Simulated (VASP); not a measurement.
# RbGdO2 (R-3m) in VASP: single point with r2SCAN+U

Aim: the single point of RbGdO2 with r2SCAN+U.

Program: VASP 6.6.1. These are calculated values, not measurements. Logs are shortened: lines on timing, memory, paths and dates and some standing lists are left out, and cuts for length are marked.

### Step 1. The cell of the first run

The structure is trigonal, space group R-3m (No. 166). Conventional cell: a = 3.548 Å, b = 3.548 Å, c = 19.580 Å, α = 90.00°, β = 90.00°, γ = 120.00°. Rb (site symmetry -3m) has 6 O at 3.02 Å and 6 Rb at 3.55 Å and 6 Gd at 3.85 Å within 4.0 Å. Gd (site symmetry -3m) has 6 O at 2.30 Å within 3.0 Å. O (site symmetry 3m) has 3 Gd at 2.30 Å and 3 O at 2.93 Å and 3 Rb at 3.02 Å within 3.1 Å.

### Step 2. Single point, r2SCAN+U, collinear spin, ferromagnetic start

The input, POSCAR:

```
RbGdO2
1.0
   -1.7740000000      3.0726581330      0.0000000000
   -5.3220000000     -3.0726581330      0.0000000000
    1.7740000000      1.0242193780      6.5266666670
Rb Gd O
2 2 4
Direct
    0.5000000000      0.5000000000      0.0000000000
    0.0000000000      0.0000000000      0.0000000000
    0.5000000000      0.0000000000      0.5000000000
    0.0000000000      0.5000000000      0.5000000000
    0.5000000000      0.7200000000      0.6600000000
    0.0000000000      0.2200000000      0.6600000000
    0.5000000000      0.2800000000      0.3400000000
    0.0000000000      0.7800000000      0.3400000000
```

The input, INCAR.step1:

```
SYSTEM = RbGdO2
ALGO = Normal ; EDIFF = 1E-4
ENCUT = 520 ; GGA = PE
ISMEAR = -1 ; ISPIN = 2
KPAR = 4 ; LASPH = .TRUE.
LCHARG = .FALSE. ; LDAU = .TRUE.
LDAUJ = 0 0 0 ; LDAUL = -1 3 -1
LDAUTYPE = 2 ; LDAUU = 0 3 0
LMAXMIX = 6 ; LREAL = .FALSE.
LWAVE = .TRUE. ; MAGMOM = 0 0 7.56 7.56 -0.03 -0.03 -0.03 -0.03
NBANDS = 53 ; NELM = 150
PREC = Accurate ; SIGMA = 0.05
```

The input, INCAR.step2:

```
SYSTEM = RbGdO2
ALGO = Normal ; EDIFF = 1E-7
ENCUT = 520 ; ISIF = 2
ISMEAR = -1 ; ISPIN = 2
ISTART = 1 ; KPAR = 4
LASPH = .TRUE. ; LCHARG = .TRUE.
LDAU = .TRUE. ; LDAUJ = 0 0 0
LDAUL = -1 3 -1 ; LDAUPRINT = 1
LDAUTYPE = 2 ; LDAUU = 0 3 0
LMAXMIX = 6 ; LMIXTAU = .TRUE.
LORBIT = 11 ; LREAL = .FALSE.
LVHAR = .TRUE. ; LWAVE = .FALSE.
MAGMOM = 0 0 7.56 7.56 -0.03 -0.03 -0.03 -0.03 ; METAGGA = R2SCAN
NBANDS = 53 ; NELM = 150
PREC = Accurate ; SIGMA = 0.05
```

The input, KPOINTS:

```
k-points
0
G
  7 5 4
  0 0 0
```

Potentials or basis: VASP PAW PBE potentials, release 64 (Rb_sv, Gd, O).

Started as:

```bash
$ cat potpaw_PBE.64/Rb_sv/POTCAR potpaw_PBE.64/Gd/POTCAR potpaw_PBE.64/O/POTCAR > POTCAR
$ cp INCAR.step1 INCAR
$ mpirun -np 4 vasp_std > vasp.out
$ cp INCAR.step2 INCAR
$ mpirun -np 4 vasp_std > vasp.out
```

OUTCAR:

```text
SYSTEM = RbGdO2
   EDIFF = 1E-7
   ENCUT = 520
   ISIF = 2
   ISMEAR = -1
   ISPIN = 2
   ISTART = 1
   LASPH = .TRUE.
   LORBIT = 11
   LREAL = .FALSE.
   METAGGA = R2SCAN
   NELM = 150
   PREC = Accurate

 ion  position               nearest neighbor table
   1  0.500  0.500  0.000-   5 3.02   7 3.02   8 3.02   6 3.02   6 3.02   8 3.02   2 3.55   2 3.55
                             2 3.55   2 3.55   4 3.85   3 3.85   3 3.85   4 3.85   4 3.85   4 3.85
   2  0.000  0.000  0.000-   6 3.02   7 3.02   8 3.02   5 3.02   5 3.02   7 3.02   1 3.55   1 3.55
                             1 3.55   1 3.55   3 3.85   4 3.85   4 3.85   3 3.85   3 3.85   3 3.85
   3  0.500  0.000  0.500-   5 2.30   6 2.30   7 2.30   8 2.30   6 2.30   8 2.30   4 3.55   4 3.55
                             4 3.55   4 3.55   2 3.85   1 3.85   1 3.85   2 3.85   2 3.85   2 3.85
   4  0.000  0.500  0.500-   5 2.30   6 2.30   8 2.30   7 2.30   5 2.30   7 2.30   3 3.55   3 3.55
                             3 3.55   3 3.55   1 3.85   2 3.85   2 3.85   1 3.85   1 3.85   1 3.85
   5  0.500  0.720  0.660-   3 2.30   4 2.30   4 2.30   2 3.02   1 3.02   2 3.02
   6  0.000  0.220  0.660-   4 2.30   3 2.30   3 2.30   2 3.02   1 3.02   1 3.02
   7  0.500  0.280  0.340-   3 2.30   4 2.30   4 2.30   2 3.02   1 3.02   2 3.02
   8  0.000  0.780  0.340-   3 2.30   4 2.30   3 2.30   1 3.02   2 3.02   1 3.02

  LATTYP: Found a simple monoclinic cell.
 ALAT       =     6.1453162654
 B/A-ratio  =     0.5773502692
 C/A-ratio  =     1.1131365155
 COS(beta)  =    -0.2994541359

  Lattice vectors:

 A1 = (  -5.3220000000,  -3.0726581330,   0.0000000000)
 A2 = (   1.7740000000,  -3.0726581330,   0.0000000000)
 A3 = (   1.7740000000,   1.0242193780,   6.5266666670)

Analysis of symmetry for initial positions (statically):
=====================================================================
 Subroutine PRICEL returns following result:

  LATTYP: Found a trigonal (rhomboedric) cell.
 ALAT       =     6.8405759346
 COS(alpha) =     0.8654908308
[... 12 lines left out ...]
 Subroutine GETGRP returns: Found  4 space group operations
 (whereof  4 operations were pure point group operations)
 out of a pool of  4 trial point group operations.

The static configuration has the point symmetry C_2h.

Analysis of symmetry for dynamics (positions and initial velocities):
=====================================================================
 Subroutine PRICEL returns following result:

  LATTYP: Found a trigonal (rhomboedric) cell.
 ALAT       =     6.8405759346
 COS(alpha) =     0.8654908308
[... 12 lines left out ...]
 Subroutine GETGRP returns: Found  4 space group operations
 (whereof  4 operations were pure point group operations)
 out of a pool of  4 trial point group operations.

The dynamic configuration has the point symmetry C_2h.

Analysis of structural, dynamic, and magnetic symmetry:
=====================================================================
 Subroutine PRICEL returns following result:

  LATTYP: Found a trigonal (rhomboedric) cell.
 ALAT       =     6.8405759346
 COS(alpha) =     0.8654908308
[... 12 lines left out ...]
 Subroutine GETGRP returns: Found  4 space group operations
 (whereof  4 operations were pure point group operations)
 out of a pool of  4 trial point group operations.

The overall configuration has the point symmetry C_2h.

 Subroutine INISYM returns: Found  4 space group operations
 (whereof  4 operations are pure point group operations),
 and found     2 'primitive' translations

----------------------------------------------------------------------------------------

                                     Primitive cell
[... 177 lines left out ...]

atom =   4  type =  2  l = 3

 onsite density matrix

spin component  1

  0.9973  0.0000  0.0000 -0.0055  0.0000  0.0000 -0.0000
  0.0000  0.9953 -0.0000  0.0000  0.0010 -0.0000  0.0000
  0.0000 -0.0000  0.9920  0.0000 -0.0000  0.0010  0.0000
 -0.0055  0.0000  0.0000  0.9926  0.0000  0.0000 -0.0000
  0.0000  0.0010 -0.0000  0.0000  0.9920 -0.0000 -0.0000
  0.0000 -0.0000  0.0010  0.0000 -0.0000  0.9953 -0.0000
 -0.0000  0.0000  0.0000 -0.0000 -0.0000 -0.0000  0.9929

spin component  2

  0.0174 -0.0000 -0.0000 -0.0125 -0.0000 -0.0000 -0.0000
 -0.0000  0.0142 -0.0000 -0.0000  0.0017  0.0000  0.0000
 -0.0000 -0.0000  0.0054 -0.0000  0.0000  0.0017 -0.0000
 -0.0125 -0.0000 -0.0000  0.0099 -0.0000 -0.0000 -0.0000
 -0.0000  0.0017  0.0000 -0.0000  0.0054 -0.0000  0.0000
 -0.0000  0.0000  0.0017 -0.0000 -0.0000  0.0142 -0.0000
 -0.0000  0.0000 -0.0000 -0.0000  0.0000 -0.0000  0.0071

 occupancies and eigenvectors

  o =  0.0006  v =  0.0000  0.0000  0.0000  0.0000  0.0000  0.0000  0.0000  0.5982  0.0000 -0.0000  0.8014 -0.0000  0.0000 -0.0000      0.0000  0.0000  0.0000  0.0000  0.0000  0.0000  0.0000  0.0000  0.0000  0.0000  0.0000  0.0000  0.0000  0.0000
  o =  0.0051  v =  0.0000  0.0000  0.0000  0.0000  0.0000  0.0000  0.0000  0.0000 -0.0915 -0.8514  0.0000  0.4916  0.1584 -0.0000      0.0000  0.0000  0.0000  0.0000  0.0000  0.0000  0.0000  0.0000  0.0000  0.0000  0.0000  0.0000  0.0000  0.0000
  o =  0.0051  v =  0.0000  0.0000  0.0000  0.0000  0.0000  0.0000  0.0000  0.0000 -0.1584  0.4916  0.0000  0.8514 -0.0914 -0.0000      0.0000  0.0000  0.0000  0.0000  0.0000  0.0000  0.0000  0.0000  0.0000  0.0000  0.0000  0.0000  0.0000  0.0000
  o =  0.0071  v =  0.0000  0.0000  0.0000  0.0000  0.0000  0.0000  0.0000 -0.0000  0.0001 -0.0000 -0.0000  0.0000 -0.0001 -1.0000      0.0000  0.0000  0.0000  0.0000  0.0000  0.0000  0.0000  0.0000  0.0000  0.0000  0.0000  0.0000  0.0000  0.0000
  o =  0.0145  v =  0.0000  0.0000  0.0000  0.0000  0.0000  0.0000  0.0000  0.0000 -0.4916  0.1584  0.0000 -0.0915  0.8514 -0.0001      0.0000  0.0000  0.0000  0.0000  0.0000  0.0000  0.0000  0.0000  0.0000  0.0000  0.0000  0.0000  0.0000  0.0000
  o =  0.0145  v =  0.0000  0.0000  0.0000  0.0000  0.0000  0.0000  0.0000 -0.0000 -0.8514 -0.0914  0.0000 -0.1584 -0.4916  0.0000      0.0000  0.0000  0.0000  0.0000  0.0000  0.0000  0.0000  0.0000  0.0000  0.0000  0.0000  0.0000  0.0000  0.0000
  o =  0.0267  v =  0.0000  0.0000  0.0000  0.0000  0.0000  0.0000  0.0000 -0.8014  0.0000  0.0000  0.5982  0.0000  0.0000 -0.0000      0.0000  0.0000  0.0000  0.0000  0.0000  0.0000  0.0000  0.0000  0.0000  0.0000  0.0000  0.0000  0.0000  0.0000
  o =  0.9889  v = -0.5528 -0.0000  0.0000 -0.8333  0.0000 -0.0000  0.0000  0.0000  0.0000  0.0000  0.0000  0.0000  0.0000  0.0000      0.0000  0.0000  0.0000  0.0000  0.0000  0.0000  0.0000  0.0000  0.0000  0.0000  0.0000  0.0000  0.0000  0.0000
  o =  0.9917  v =  0.0000 -0.2331  0.4622  0.0000  0.8460 -0.1274  0.0000  0.0000  0.0000  0.0000  0.0000  0.0000  0.0000  0.0000      0.0000  0.0000  0.0000  0.0000  0.0000  0.0000  0.0000  0.0000  0.0000  0.0000  0.0000  0.0000  0.0000  0.0000
  o =  0.9917  v =  0.0000  0.1274  0.8460  0.0000 -0.4622 -0.2331 -0.0001  0.0000  0.0000  0.0000  0.0000  0.0000  0.0000  0.0000      0.0000  0.0000  0.0000  0.0000  0.0000  0.0000  0.0000  0.0000  0.0000  0.0000  0.0000  0.0000  0.0000  0.0000
  o =  0.9929  v =  0.0000 -0.0000  0.0001  0.0000 -0.0000  0.0001  1.0000  0.0000  0.0000  0.0000  0.0000  0.0000  0.0000  0.0000      0.0000  0.0000  0.0000  0.0000  0.0000  0.0000  0.0000  0.0000  0.0000  0.0000  0.0000  0.0000  0.0000  0.0000
  o =  0.9956  v = -0.0000 -0.8349 -0.1328 -0.0000 -0.2301 -0.4821  0.0000  0.0000  0.0000  0.0000  0.0000  0.0000  0.0000  0.0000      0.0000  0.0000  0.0000  0.0000  0.0000  0.0000  0.0000  0.0000  0.0000  0.0000  0.0000  0.0000  0.0000  0.0000
  o =  0.9956  v = -0.0000  0.4820 -0.2301 -0.0000  0.1328 -0.8349  0.0001  0.0000  0.0000  0.0000  0.0000  0.0000  0.0000  0.0000      0.0000  0.0000  0.0000  0.0000  0.0000  0.0000  0.0000  0.0000  0.0000  0.0000  0.0000  0.0000  0.0000  0.0000
  o =  1.0009  v = -0.8333 -0.0000 -0.0000  0.5528 -0.0000 -0.0000 -0.0000  0.0000  0.0000  0.0000  0.0000  0.0000  0.0000  0.0000      0.0000  0.0000  0.0000  0.0000  0.0000  0.0000  0.0000  0.0000  0.0000  0.0000  0.0000  0.0000  0.0000  0.0000

 number of electron      78.0000011 magnetization      14.0000012

 Free energy of the ion-electron system (eV)
  ---------------------------------------------------
  ext. energy  EPLUGINS =         0.00000000
  ---------------------------------------------------
  free energy    TOTEN  =      -156.26206374 eV

  energy without entropy =     -156.26206374  energy(sigma->0) =     -156.26206374

 E-fermi :   2.4855     XC(G=0): -10.5609

 val. band max:        1.4398923382   @ k =   0.0000   0.0000   0.0000
 cond. band min:       4.7849146948   @ k =   0.0000   0.0000   0.0000
 fundamental gap:      3.3450223566
 Fermi energy:         2.4854903219

 spin component 1

 k-point     1 :       0.0000    0.0000    0.0000
  band No.  band energies     occupation
      1     -42.2045      1.00000
      2     -42.1370      1.00000
      3     -26.1008      1.00000
      4     -25.8884      1.00000
      5     -20.1347      1.00000
      6     -19.6817      1.00000
[... 2585 lines left out ...]
     50       8.4404      0.00000
     51       8.5199      0.00000

 [... further k-points ...]

 [bands above 51 left out]

------------------------ aborting loop because EDIFF is reached ----------------------------------------

  FORCE on cell =-STRESS in cart. coord.  units (eV):
  Direction    XX          YY          ZZ          XY          YZ          ZX
  --------------------------------------------------------------------------------------
  -------------------------------------------------------------------------------------
  Total        3.8401337      3.8405363      3.1251074     -0.0003487     -0.0003464     -0.0005997
  in kB       43.2352177     43.2397505     35.1848944     -0.0039255     -0.0038998     -0.0067514
  external PRESSURE =      40.5532875 kB  Pullay stress =       0.0000000 kB

 VOLUME and BASIS-vectors are now :
 -----------------------------------------------------------------------------
  energy-cutoff  :      520.00
  volume of cell :      142.30
      direct lattice vectors                 reciprocal lattice vectors
    -1.774000000  3.072658133  0.000000000    -0.140924464  0.244088332 -0.000000000
    -5.322000000 -3.072658133  0.000000000    -0.140924464 -0.081362777  0.051072523
     1.774000000  1.024219378  6.526666667     0.000000000  0.000000000  0.153217569

 POSITION                                       TOTAL-FORCE (eV/Angst)
 -----------------------------------------------------------------------------------
     -3.54800      0.00000      0.00000         0.000000      0.000000      0.000000
      0.00000      0.00000      0.00000         0.000000      0.000000      0.000000
      0.00000      2.04844      3.26333         0.000000      0.000000      0.000000
     -1.77400     -1.02422      3.26333         0.000000      0.000000      0.000000
     -3.54800      0.00000      4.30760        -0.000218     -0.000126      1.536642
      0.00000      0.00000      4.30760        -0.000218     -0.000126      1.536642
     -1.77400      1.02422      2.21907         0.000218      0.000126     -1.536642
     -3.54800     -2.04844      2.21907         0.000218      0.000126     -1.536642
 -----------------------------------------------------------------------------------
    total drift:                                0.000000      0.000000      0.000000

  FREE ENERGIE OF THE ION-ELECTRON SYSTEM (eV)
  ---------------------------------------------------
  free  energy   TOTEN  =      -156.2620637367 eV

  energy  without entropy=     -156.2620637366  energy(sigma->0) =     -156.26206374

 total charge

# of ion       s       p       d       f       tot
--------------------------------------------------
    1        1.947   5.403   0.040   0.000   7.391
    2        1.947   5.403   0.040   0.000   7.391
    3        2.037   5.711   0.478   7.022  15.248
    4        2.037   5.711   0.478   7.022  15.248
    5        1.563   3.479   0.000   0.000   5.042
    6        1.563   3.479   0.000   0.000   5.042
    7        1.563   3.479   0.000   0.000   5.042
    8        1.563   3.479   0.000   0.000   5.042
--------------------------------------------------
tot         14.220  36.146   1.036  14.043  65.445

 magnetization (x)

# of ion       s       p       d       f       tot
--------------------------------------------------
    1        0.000   0.001   0.001   0.000   0.002
    2        0.000   0.001   0.001   0.000   0.002
    3       -0.012  -0.134   0.042   6.879   6.775
    4       -0.012  -0.134   0.042   6.879   6.775
    5       -0.003  -0.028   0.000   0.000  -0.031
    6       -0.003  -0.028   0.000   0.000  -0.031
    7       -0.003  -0.028   0.000   0.000  -0.031
    8       -0.003  -0.028   0.000   0.000  -0.031
--------------------------------------------------
tot         -0.035  -0.380   0.085  13.759  13.429
```

Wall time 16 min (4 MPI ranks of Intel Xeon Platinum 8375C at 2.90GHz (Ice Lake), shared host); peak memory 0.69 GiB.

Results:

```
Free energy                                           : -156.2621 eV
Pressure                                              : 4.1 GPa
Largest force                                         : 1.537 eV/Å
Band gap on the k mesh                                : 3.35 eV
Net moment                                            : 14.00 μB per cell
Site moments                                          : Rb +0.00; Gd +6.78; O -0.03 μB
Valence electrons inside the program's atomic spheres : Rb 7.39; Gd 15.25; O 5.04
```

Forces in eV/Å, atoms in the order of the input:
```
Rb   0.000  0.000  0.000
Rb   0.000  0.000  0.000
Gd   0.000  0.000  0.000
Gd   0.000  0.000  0.000
O    0.000  0.000  1.537
O    0.000  0.000  1.537
O    0.000  0.000 -1.537
O    0.000  0.000 -1.537
```

Eigenvalues of the final occupation matrices:
| site | spin | trace | eigenvalues |
| --- | --- | --- | --- |
| site 3 f | 1 | 6.96 | 0.99 0.99 0.99 0.99 1.00 1.00 1.00 |
| site 3 f | 2 | 0.07 | 0.00 0.01 0.01 0.01 0.01 0.01 0.03 |
| site 4 f | 1 | 6.96 | 0.99 0.99 0.99 0.99 1.00 1.00 1.00 |
| site 4 f | 2 | 0.07 | 0.00 0.01 0.01 0.01 0.01 0.01 0.03 |

Caveat: the cell stands under pressure; the PAW data sets were made with another functional, which shifts forces and pressure a little; spin-orbit coupling is left out, which moves the levels of the heavy elements; an odd mesh through Γ misses points on the zone boundary, where band edges can lie.
